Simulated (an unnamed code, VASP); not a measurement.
## AlAs in two plane-wave programs

Wanted: the spread between two codes on one cell, functional and k mesh. The cell is taken from a series of runs on this material, whose earlier steps may have relaxed, scaled, displaced or heated it; both programs get it as it stands.

Program: the unnamed code. Level of theory: plane waves, with VASP 6.6.1 beside it; PBE. Results are calculated unless marked as measured.

### Step 1. Starting point

Symmetry: I-4m2, No. 119, tetragonal system. The conventional cell has a = 4.131 Å, b = 4.131 Å, c = 5.618 Å, α = 90.00°, β = 90.00°, γ = 90.00°. Nearest to Al lie 4 As at 2.50 Å. As has 4 Al at 2.50 Å nearest. Farther neighbours are not listed.

### Step 2. The unnamed code: zone-centre phonons, PBE

The unnamed code runs on its PAW soft_1 files.

Second derivatives magnify differences that forces hide, and they need a tight electronic threshold.

Input file input.yaml:

```yaml
crystal:
  lattice:
    - [0.0, 2.9212996664, 2.8092025981]
    - [2.9212996664, 0.0, 2.8092025981]
    - [2.9212996664, 2.9212996664, 0.0]
  atoms:
    - { symbol: Al, position: [0.0, 0.0, 0.0] }
    - { symbol: As, position: [0.75, 0.75, 0.75] }
kpoints:
  mp_grid: { grid: [12, 12, 12] }
hamiltonian:
  xc: pbe
  pseudopotentials: { kind: paw, paw: { folder: soft_1 } }
scf:
  occupations: { method: fixed }
output:
  eigenvalues: true
phonons:
  method: dfpt
  dielectric: true
  rigid_motions: translations
```

On the command line:

```console
dft run input.yaml --threads 4 --pin off --max-ram 10240MiB --backend cpu --events-out ev --progress --plain --runs-dir out
```

Numbers of over 12 decimals in the logs are rounded to 6 here.

The program printed:

```text
Engine: dft, x86_64-unknown-linux-gnu
Pseudopotentials: kind: paw
Pseudopotential: Al, paw, valence charge 3, recommended cutoff 420 eV (normal), soft_1/Al.paw
Pseudopotential: As, paw, valence charge 15, recommended cutoff 420 eV (normal), soft_1/As.paw
Functional definition: PBE
  parameter kappa = 0.804
  parameter beta = 0.066725
  exchange = pbe_x(kappa = kappa, mu = beta*pi^2/3)
  correlation = pbe_c(beta = beta)
Crystal: 2 atoms, lattice volume = 47.947 Å³
Basis set: ecut = 420 eV, 925 PW (Γ), exchange–correlation on 60×60×60 points (8 copies of the dense FFT grid, shifted against one another)
Bands: 13, of which v1, the nominal top of the filled ones, is band 9 counted from 1 (8 counted from 0)
Symmetry: 8 space group operations
k-points: 868 of 1728 (irreducible under 1 space group operation, time reversal used)
Non-local potential: Al, projectors of the file, l = 0: 2, l = 1: 2, l = 2: 1
Non-local potential: As, projectors of the file, l = 0: 2, l = 1: 2, l = 2: 3, l = 3: 1
PAW form: soft (Blöchl's): semilocal exchange-correlation on the pseudo side does not see the compensation charge
PAW one-centre angular grid: Al, 110 points (default); XC on 64 Gauss nodes
PAW one-centre angular grid: As, 590 points (default); XC on 64 Gauss nodes
Initial density: superposition of atomic densities (chi_scale 0.1, normalization cell, long waves kept (reshape's long-wave potential 0.00 eV rms))
Initial wavefunctions: pseudopotential atomic-orbital guess
Functional: x = pbe(κ = 0.804, μ = 0.219515), c = pbe(β = 0.066725)
SCF iter   1: F=—  HF=-5394.727003 eV  |F-HF|=—  |Δ(HF+E_count)|=         —  Δρ=3.43e-2  dr2=6.44e-1  ethr=3.10e-3  ⟨swp⟩=4.6  Hψ=58097  notcnv=0  defer=1560
preconditioner: auto → none  [insulator: Δε(μ)=1.625 eV  Ē_g=9.795 eV  n_scr=14 (ndim 8)  ℏωp=15.2 eV  f_vac=0.000  ε∞_Penn≈3.4]
SCF iter   2: F=—  HF=-5394.621997 eV  |F-HF|=—  |Δ(HF+E_count)|=   1.05e-1  Δρ=1.59e-2  dr2=9.05e-2  ethr=3.10e-3  ⟨swp⟩=2.1  Hψ=20295  notcnv=0  defer=1620
SCF iter   3: F=—  HF=-5394.615050 eV  |F-HF|=—  |Δ(HF+E_count)|=   6.95e-3  Δρ=4.28e-3  dr2=1.04e-2  ethr=5.03e-4  ⟨swp⟩=3.0  Hψ=20924  notcnv=0  defer=1644
SCF iter   4: F=—  HF=-5394.612371 eV  |F-HF|=—  |Δ(HF+E_count)|=   2.68e-3  Δρ=7.47e-4  dr2=1.40e-4  ethr=5.75e-5  ⟨swp⟩=2.0  Hψ=20829  notcnv=0  defer=1736
SCF iter   5: F=—  HF=-5394.612417 eV  |F-HF|=—  |Δ(HF+E_count)|=   4.63e-5  Δρ=2.02e-4  dr2=7.91e-6  ethr=7.79e-7  ⟨swp⟩=2.4  Hψ=15888  notcnv=0  defer=1736
SCF iter   6: F=—  HF=-5394.612424 eV  |F-HF|=—  |Δ(HF+E_count)|=   7.26e-6  Δρ=2.11e-5  dr2=1.15e-7  ethr=4.39e-8  ⟨swp⟩=2.1  Hψ=14080  notcnv=0
SCF iter   7: F=—  HF=-5394.612424 eV  |F-HF|=—  |Δ(HF+E_count)|=   6.01e-8  Δρ=1.77e-6  dr2=1.84e-9  ethr=6.40e-10  ⟨swp⟩=2.0  Hψ=19096  notcnv=0
SCF iter   8: F=-5394.612424 eV  HF=-5394.612424 eV  |F-HF|=2.82e-11  |Δ(HF+E_count)|=   2.02e-9  Δρ=2.17e-7  dr2=2.24e-11  ethr=1.00e-12  ⟨swp⟩=8.2  Hψ=69207  notcnv=0
SCF 1 converged in 8 iterations: F = -5394.612424 eV  dr2 = 2.24e-11
  greatest PAW one-centre occupation: 0.999 electrons in one spin orbital (limit 2), on the As atom at site 1 (counted from 0), in its partial waves of l = 2
NSCF: frozen V_eff on 3 k-points
DFPT response loops at Γ: preconditioner auto → none (the input reference at scf.mixing.eps_inf says where Resta's filter doesn't serve); β = 0.50; Broyden in place of MSR1
── the response to a field inside a basis, on 12×12×12 k-points: an SCF that follows is theirs, and a resumed run solves both again ──
Bands: 10, of which v1, the nominal top of the filled ones, is band 9 counted from 1 (8 counted from 0)
k-points: 468 of 1728 (irreducible under 2 space group operations, time reversal used)
Initial density: handed on by an earlier stage of this run
Initial wavefunctions: pseudopotential atomic-orbital guess (no wavefunctions were taken with the density)
Eigensolver: Dense (468 Hₖ)
SCF iter   1: F=—  HF=-5394.611311 eV  |F-HF|=—  |Δ(HF+E_count)|=         —  Δρ=6.61e-5  dr2=7.73e-7  ethr=1.00e-1
preconditioner: auto → none  [insulator: Δε(μ)=1.425 eV  Ē_g=7.472 eV  n_scr=14 (ndim 8)  ℏωp=15.2 eV  f_vac=0.008  ε∞_Penn≈5.1]
SCF iter   2: F=—  HF=-5394.611312 eV  |F-HF|=—  |Δ(HF+E_count)|=   8.54e-7  Δρ=3.65e-5  dr2=2.62e-7  ethr=4.29e-9
SCF iter   3: F=-5394.611313 eV  HF=-5394.611313 eV  |F-HF|=1.34e-8  |Δ(HF+E_count)|=   3.98e-7  Δρ=8.46e-6  dr2=2.81e-8  ethr=1.46e-9
SCF 1 converged in 3 iterations: F = -5394.611313 eV  dr2 = 2.81e-8
DFPT response loops at Γ: mixed as the last ones told, above
WARN: field response: ε∞ stands inside a basis, on 12×12×12 points; the force constants stand on the 12×12×12 k-mesh, whose period is 12.65 times the interband length at k = (0.0000, 0.0000, 0.0000), direct gap 1.494 eV, under 14: take them and everything formed from them as unconverged, and compare with a denser kpoints.mp_grid
SCF converged after 8 iterations
Free energy (F): -5394.612424 eV
Harris-Foulkes:  -5394.612424 eV  (|F-HF|=2.82e-11)
Internal energy: -5394.612424 eV  (E = F + TS)
E sigma→0 (E₀):  -5394.612424 eV
Fermi energy:    5.648152 eV
--- Per-component energies (eV) ---
  E_band       = -280.454335
  E_kinetic    = 119.370929
  E_local      = -2422.624609  (includes V_loc(G=0)·N_el)
  E_nonlocal   = -383.335929
  E_hartree    = 1312.214249
  E_xc         = -107.606440
  E_vxc        = -102.280046  (∫ρ·V_xc dr)
  E_paw        = -2482.959685  (= ΣΔE_a)
  E_vpaw       = -116.013481  (= ΣTr[D̂ρ^β])
  E_aug_tail   = -0.000006  (compensation charges beyond the density's cutoff)
  E_ewald      = -1429.670934
  E_smearing   = -0.000000  (= −TS)
  E_closure    = 0.000000  (closes the sum)
  Σ components = -5394.612424   (vs F -5394.612424, Δ=0.00e0)
--- Band table (eV; the first three rows and the last of 868) ---
  k-point 0: bands = [... 5 lower, -6.0287, 5.4732, 5.4732, 5.6482, 7.1420, 9.6990, 9.7673, 9.7673]
  k-point 1: bands = [... 5 lower, -5.9651, 4.7277, 5.3936, 5.5309, 7.7173, 9.7697, 9.8937, 9.9157]
  k-point 2: bands = [... 5 lower, -5.7805, 3.4662, 5.1988, 5.3698, 8.0599, 10.1199, 10.1540, 10.5262]
  k-point 867: bands = [... 5 lower, -4.7380, 0.2121, 4.6054, 4.8921, 7.4477, 10.0349, 10.3574, 13.1876]
--- Phonons (Γ-DFPT): 4 representative perturbations + reference, on 868 of 1728 k-points (Σ response iterations 12) ---
  k mesh reduced under 1 symmetry operation, with k and −k counted as one. Each operation leaves every solved perturbation unchanged. A smaller set is not considered because the run solves the response to a homogeneous field
  ASR residual: 1.253e-4 → 0.000e0 eV/Å²; symmetrization residual: 1.243e-6 eV/Å²
  ASR residual per site (eV/Å²): 1.50e-5 1.25e-4
  Γ frequencies (cm⁻¹): 0.00 0.00 0.00 334.99 337.52 337.52
  ε∞ (high-frequency dielectric tensor):
        9.757921    -0.000000     0.000000
       -0.000000     9.757921     0.000000
        0.000000     0.000000     9.547717
  ε⁰ (static dielectric tensor: ions relaxed, cell fixed):
       12.044310    -0.000000     0.000000
       -0.000000    12.044310     0.000000
        0.000000     0.000000    11.505029
  ε⁰ − ε∞ (ionic part):
        2.286389    -0.000000     0.000000
       -0.000000     2.286389    -0.000000
        0.000000    -0.000000     1.957313
  softest optical mode at Γ: 334.99 cm⁻¹; the repairs (sum rule, projections) moved no ω² at Γ by more than (0.73 cm⁻¹)²
  Born effective charges Z* (e; rows j = field, columns β = displacement):
    site 0:
         2.24383    0.00000   -0.00000
        -0.00000    2.24383    0.00000
         0.00000   -0.00000    2.06049
    site 1:
        -2.24383   -0.00000    0.00000
         0.00000   -2.24383   -0.00000
        -0.00000    0.00000   -2.06049
  Z* charge neutrality: 6.820e-5 e pre-enforcement
  solved inside a basis spanned on kpoints, on 12×12×12 k-points, its susceptibility summed on 16×16×16: ε∞ is read to err by 3.0e-2, Z* by 1.6e-2 e (field_mesh: kpoints solves on kpoints); Z* is corrected for what the basis lacks
  optical modes at Γ without the LO–TO term, one row a degenerate level:
      ω (cm⁻¹)  modes    IR ((D/Å)²/amu)
        334.99      1             4.9376
        337.52      2            11.7108
  optical modes at Γ + LO–TO along q̂ = [1.0000, 0.0000, 0.0000]:
      ω (cm⁻¹)  modes    IR ((D/Å)²/amu)
        334.99      1             4.9376
        337.52      1             5.8554
        374.98      1             5.8554
  optical modes at Γ + LO–TO along q̂ = [0.0000, 1.0000, 0.0000]:
      ω (cm⁻¹)  modes    IR ((D/Å)²/amu)
        334.99      1             4.9376
        337.52      1             5.8554
        374.98      1             5.8554
  optical modes at Γ + LO–TO along q̂ = [0.0000, 0.0000, 1.0000]:
      ω (cm⁻¹)  modes    IR ((D/Å)²/amu)
        337.52      2            11.7108
        367.72      1             4.9376
```

Wall time 1.8 min (4 threads of Intel Xeon Platinum 8375C at 2.90GHz (Ice Lake), shared host); peak memory 2.1 GiB.

(Continued in part 2 of 2.)

[Lines on the potential files, build, host, timing and source positions are cut from VASP's logs without a mark.]

[Logs are printed without paths, hosts, clocks, repeated set-up lines and the standing remarks that a program may print on its own settings, such as how far it seeks lower states.]

[Hosts, paths, dates, database ids (printed as entryN), source tags and the programs' standing remarks are cut or masked in the printed files.]

[VASP runs that did not converge can be left out without a line of their own.]
